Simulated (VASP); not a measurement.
# Si15C15F (a cell with a defect) in VASP: a series of runs, part 2 of 2

VASP 6.6.1. The steps go on from the part before.

### Step 3. Single point, PBE

Contents of INCAR:

```
SYSTEM = Si15C15F
  PREC = Accurate
  ENCUT = 520
  EDIFF = 1E-6
  ISMEAR = -1
  SIGMA = 0.01
  LREAL = Auto
  LASPH = .TRUE.
  NELM = 120
  ALGO = Normal
  ISIF = 2
  LWAVE = .FALSE.
  LCHARG = .FALSE.
  GGA = PE
  NBANDS = 84
  NELECT = 128.0
  GGA_COMPAT = .FALSE.
```

Contents of KPOINTS:

```
Automatic mesh
0
Gamma
  1 1 1
  0.25 0.25 0.25
```

Contents of POSCAR:

```
Si15C15F
1.0
    6.1879230256      0.0000000581      0.0000000000
   -3.0939615631      5.3588985078      0.0000000000
    0.0000000000      0.0000000000     10.1287833594
Si C F
15 15 1
Direct
    0.3363313309      0.1689474770      0.9366759785
    0.0056165419      0.0053066582      0.6966374279
    0.0028822583      0.0117442056      0.1904990467
    0.3343823147      0.6650693036      0.9358608788
    0.1805608338      0.7882745268      0.4274664344
    0.0038728462      0.5033806532      0.6827524541
    0.0001219242      0.4919806831      0.1872689111
    0.8367897726      0.1678951782      0.9377485883
    0.6660379307      0.3401212948      0.4341416256
    0.5011727058     -0.0002714094      0.6858994576
    0.4987939968      0.0036431741      0.1851652487
    0.8369118464      0.6679524899      0.9360189186
    0.5962844040      0.7880025893      0.4257268059
    0.5070497578      0.5071193163      0.6825433509
    0.4858850216      0.4922323256      0.1857461886
    0.3409645310      0.1714119457      0.7488234538
    0.1631441491      0.3347390470      0.2415171125
    0.0007039091     -0.0016231905     -0.0005970690
    0.3367913187      0.6673879182      0.7483430521
    0.1620638218      0.8330750586      0.2477158822
   -0.0161122482      0.5031523501      0.5040201331
    0.0001872407      0.5023456452     -0.0019549093
    0.8358303965      0.1677211581      0.7488879411
    0.6633630328      0.3356586875      0.2471162093
    0.4988010104      0.0054091044      0.5001883942
    0.5006819231      0.0006930837     -0.0014304650
    0.8401350954      0.6705670622      0.7501497605
    0.6607955379      0.8325531393      0.2455550647
    0.5267398306      0.5144067199      0.5042986724
    0.5046580729      0.5025929096     -0.0028654865
    0.0220768830      0.0375101404      0.5299684872
```

Potentials or basis: VASP PAW PBE potentials, release 64 (Si, C, F).

Command:

```console
$ cat potpaw_PBE.64/Si/POTCAR potpaw_PBE.64/C/POTCAR potpaw_PBE.64/F/POTCAR > POTCAR
$ mpirun -np 1 vasp_std > vasp.out
```

OUTCAR:

```text
SYSTEM = Si15C15F
   PREC = Accurate
   ENCUT = 520
   EDIFF = 1E-6
   ISMEAR = -1
   LREAL = Auto
   LASPH = .TRUE.
   NELM = 120
   ISIF = 2
   GGA = PE
   NELECT = 128.0

 ion  position               nearest neighbor table
   1  0.336  0.169  0.937-  26 1.89  30 1.89  16 1.90  18 1.91   2 3.01  15 3.06  11 3.07   4 3.08
                             8 3.09  12 3.09  12 3.10   8 3.10  10 3.11   4 3.11   3 3.13  14 3.15
   2  0.006  0.005  0.697-  31 1.70  23 1.86  16 1.87  27 1.87   1 3.01   8 3.02  12 3.02  10 3.09
                            14 3.09   6 3.09   6 3.10  10 3.11  14 3.11
   3  0.003  0.012  0.190-  17 1.81  20 1.90  28 1.92  18 1.94   7 2.98  15 2.98   8 3.09  11 3.09
                            11 3.09   1 3.13
   4  0.334  0.665  0.936-  30 1.89  22 1.90  19 1.90  26 1.91  15 3.07   1 3.08   8 3.08  12 3.09
                            12 3.10  10 3.10  11 3.11   8 3.11   1 3.11   7 3.11   6 3.12  14 3.12
   5  0.181  0.788  0.427-  21 1.75  20 1.85  25 1.89  31 2.44  13 2.57   7 2.91   9 3.00  11 3.01
                             6 3.01  10 3.15
   6  0.004  0.503  0.683-  21 1.81  27 1.90  19 1.90  23 1.92   5 3.01  10 3.07  14 3.09   2 3.09
                             9 3.10  14 3.10   2 3.10  10 3.11   4 3.12  12 3.12   8 3.15
   7  0.000  0.492  0.187-  17 1.80  24 1.91  22 1.92  20 1.93   5 2.91   3 2.98  15 3.01  11 3.06
                             8 3.07   9 3.08   4 3.11  11 3.13  12 3.13
[... 735 lines left out ...]
     76      12.8098      0.00000
 [bands above 76 left out]

------------------------ aborting loop because EDIFF is reached ----------------------------------------

  FORCE on cell =-STRESS in cart. coord.  units (eV):
  Direction    XX          YY          ZZ          XY          YZ          ZX
  --------------------------------------------------------------------------------------
  -------------------------------------------------------------------------------------
  Total       13.3061984      4.3528699     22.9900874     -1.7110906      2.6312328      1.0888350
  in kB       63.4726833     20.7638821    109.6663742     -8.1621745     12.5513990      5.1939163
  external PRESSURE =      64.6343132 kB  Pullay stress =       0.0000000 kB

 VOLUME and BASIS-vectors are now :
 -----------------------------------------------------------------------------
  energy-cutoff  :      520.00
  volume of cell :      335.88
      direct lattice vectors                 reciprocal lattice vectors
     6.187923026  0.000000058  0.000000000     0.161605112  0.093302757  0.000000000
    -3.093961563  5.358898508  0.000000000    -0.000000002  0.186605511  0.000000000
     0.000000000  0.000000000 10.128783359     0.000000000  0.000000000  0.098728541

 POSITION                                       TOTAL-FORCE (eV/Angst)
 -----------------------------------------------------------------------------------
      1.55848      0.90537      9.48739        -0.134484      0.055831      0.081620
      0.01834      0.02844      7.05609         0.147585     -0.057320      0.140641
     -0.01850      0.06294      1.92952        -0.049810      0.101870      0.051232
      0.01143      3.56404      9.47913        -0.083953      0.068764     -0.024063
     -1.32159      4.22428      4.32971         0.112139     -0.186777      0.216633
     -1.53348      2.69757      6.91545         0.066488     -0.037305     -0.037558
[... 23 lines left out ...]
      1.56778      2.69334     10.09976         0.033714     -0.001679      0.021537
      0.02056      0.20101      5.36794        -0.003058     -0.062828     -0.128431
 -----------------------------------------------------------------------------------
    total drift:                               -0.016074     -0.061061      0.021969

  FREE ENERGIE OF THE ION-ELECTRON SYSTEM (eV)
  ---------------------------------------------------
  free  energy   TOTEN  =      -222.1139972519 eV

  energy  without entropy=     -222.1139972519  energy(sigma->0) =     -222.11399725
```

OSZICAR:

```text
N       E                     dE             d eps       ncg     rms          rms(c)
DAV:   1     0.446151093447E+03    0.44615E+03   -0.59456E+04  1008   0.138E+03
DAV:   2    -0.208046706527E+03   -0.65420E+03   -0.61999E+03  1272   0.245E+02
DAV:   3    -0.250384204124E+03   -0.42337E+02   -0.41992E+02  1216   0.620E+01
DAV:   4    -0.251426623164E+03   -0.10424E+01   -0.10393E+01  1296   0.105E+01
DAV:   5    -0.251452248658E+03   -0.25625E-01   -0.25599E-01  1200   0.169E+00    0.344E+01
DAV:   6    -0.222686266188E+03    0.28766E+02   -0.95370E+01  1152   0.249E+01    0.150E+01
DAV:   7    -0.222275095039E+03    0.41117E+00   -0.91842E+00  1248   0.913E+00    0.693E+00
DAV:   8    -0.222131890599E+03    0.14320E+00   -0.80464E-01  1200   0.289E+00    0.264E+00
DAV:   9    -0.222111542373E+03    0.20348E-01   -0.12822E-01  1200   0.139E+00    0.576E-01
DAV:  10    -0.222112758577E+03   -0.12162E-02   -0.30406E-02  1248   0.726E-01    0.295E-01
DAV:  11    -0.222113696048E+03   -0.93747E-03   -0.58085E-03  1216   0.258E-01    0.164E-01
DAV:  12    -0.222113927035E+03   -0.23099E-03   -0.11930E-03  1200   0.170E-01    0.686E-02
DAV:  13    -0.222113994047E+03   -0.67012E-04   -0.25795E-04  1160   0.683E-02    0.325E-02
DAV:  14    -0.222113997454E+03   -0.34071E-05   -0.17104E-04  1280   0.660E-02    0.174E-02
DAV:  15    -0.222113997653E+03   -0.19891E-06   -0.38346E-05  1256   0.234E-02    0.136E-02
DAV:  16    -0.222113997073E+03    0.57934E-06   -0.18762E-05  1200   0.185E-02    0.250E-03
DAV:  17    -0.222113997252E+03   -0.17862E-06   -0.22559E-06   864   0.559E-03
   1 F= -.22211400E+03 E0= -.22211400E+03  d E =-.245325E-13
```

stdout:

```text
POSCAR found type information on POSCAR SiC F
 POSCAR found :  3 types and      31 ions
 scaLAPACK will be used
 LDA part: xc-table for (Slater+PW92), standard interpolation
 POSCAR, INCAR and KPOINTS ok, starting setup
 FFT: planning ... GRIDC
 FFT: planning ... GRID_SOFT
 FFT: planning ... GRID
 WAVECAR not read
 entering main loop
 the old and the new charge density differ
 old charge density:   127.00000 new  128.00000
    0.344E+01
```

Run time: 6.7 min. Hardware: 1 thread of Intel Xeon (Emerald Rapids), shared host; peak memory 0.47 GiB.

What came out:

- Free energy: -222.1140 eV
- Largest force: 0.447 eV/Å

Forces in eV/Å, atoms in the order of the input:
```
Si  -0.134  0.056  0.082
Si   0.148 -0.057  0.141
Si  -0.050  0.102  0.051
Si  -0.084  0.069 -0.024
Si   0.112 -0.187  0.217
Si   0.066 -0.037 -0.038
Si  -0.131  0.079 -0.089
Si  -0.109  0.058 -0.054
Si   0.249 -0.033  0.007
Si   0.110 -0.052 -0.028
Si  -0.165  0.116  0.004
Si  -0.152  0.076 -0.024
Si  -0.115  0.228 -0.148
Si   0.053 -0.032  0.116
Si  -0.089 -0.064  0.039
C   -0.175  0.031 -0.052
C    0.283 -0.228  0.015
C    0.056 -0.059 -0.005
C   -0.136  0.078  0.031
C    0.139 -0.087 -0.061
C   -0.109  0.371 -0.225
C    0.060 -0.033 -0.025
C   -0.201  0.179  0.043
C    0.133 -0.106 -0.076
C    0.032 -0.057 -0.097
C    0.088 -0.068  0.020
C   -0.186  0.034  0.026
C    0.210 -0.065  0.184
C    0.063 -0.248  0.077
C    0.034 -0.002  0.022
F   -0.003 -0.063 -0.128
```

Caveat: the k points lie up to 0.59 Å⁻¹ apart; the cell carries a net charge on a neutralising background, which shifts energy and pressure; the cell is charged against a uniform background, so pressure and absolute levels hang on convention.
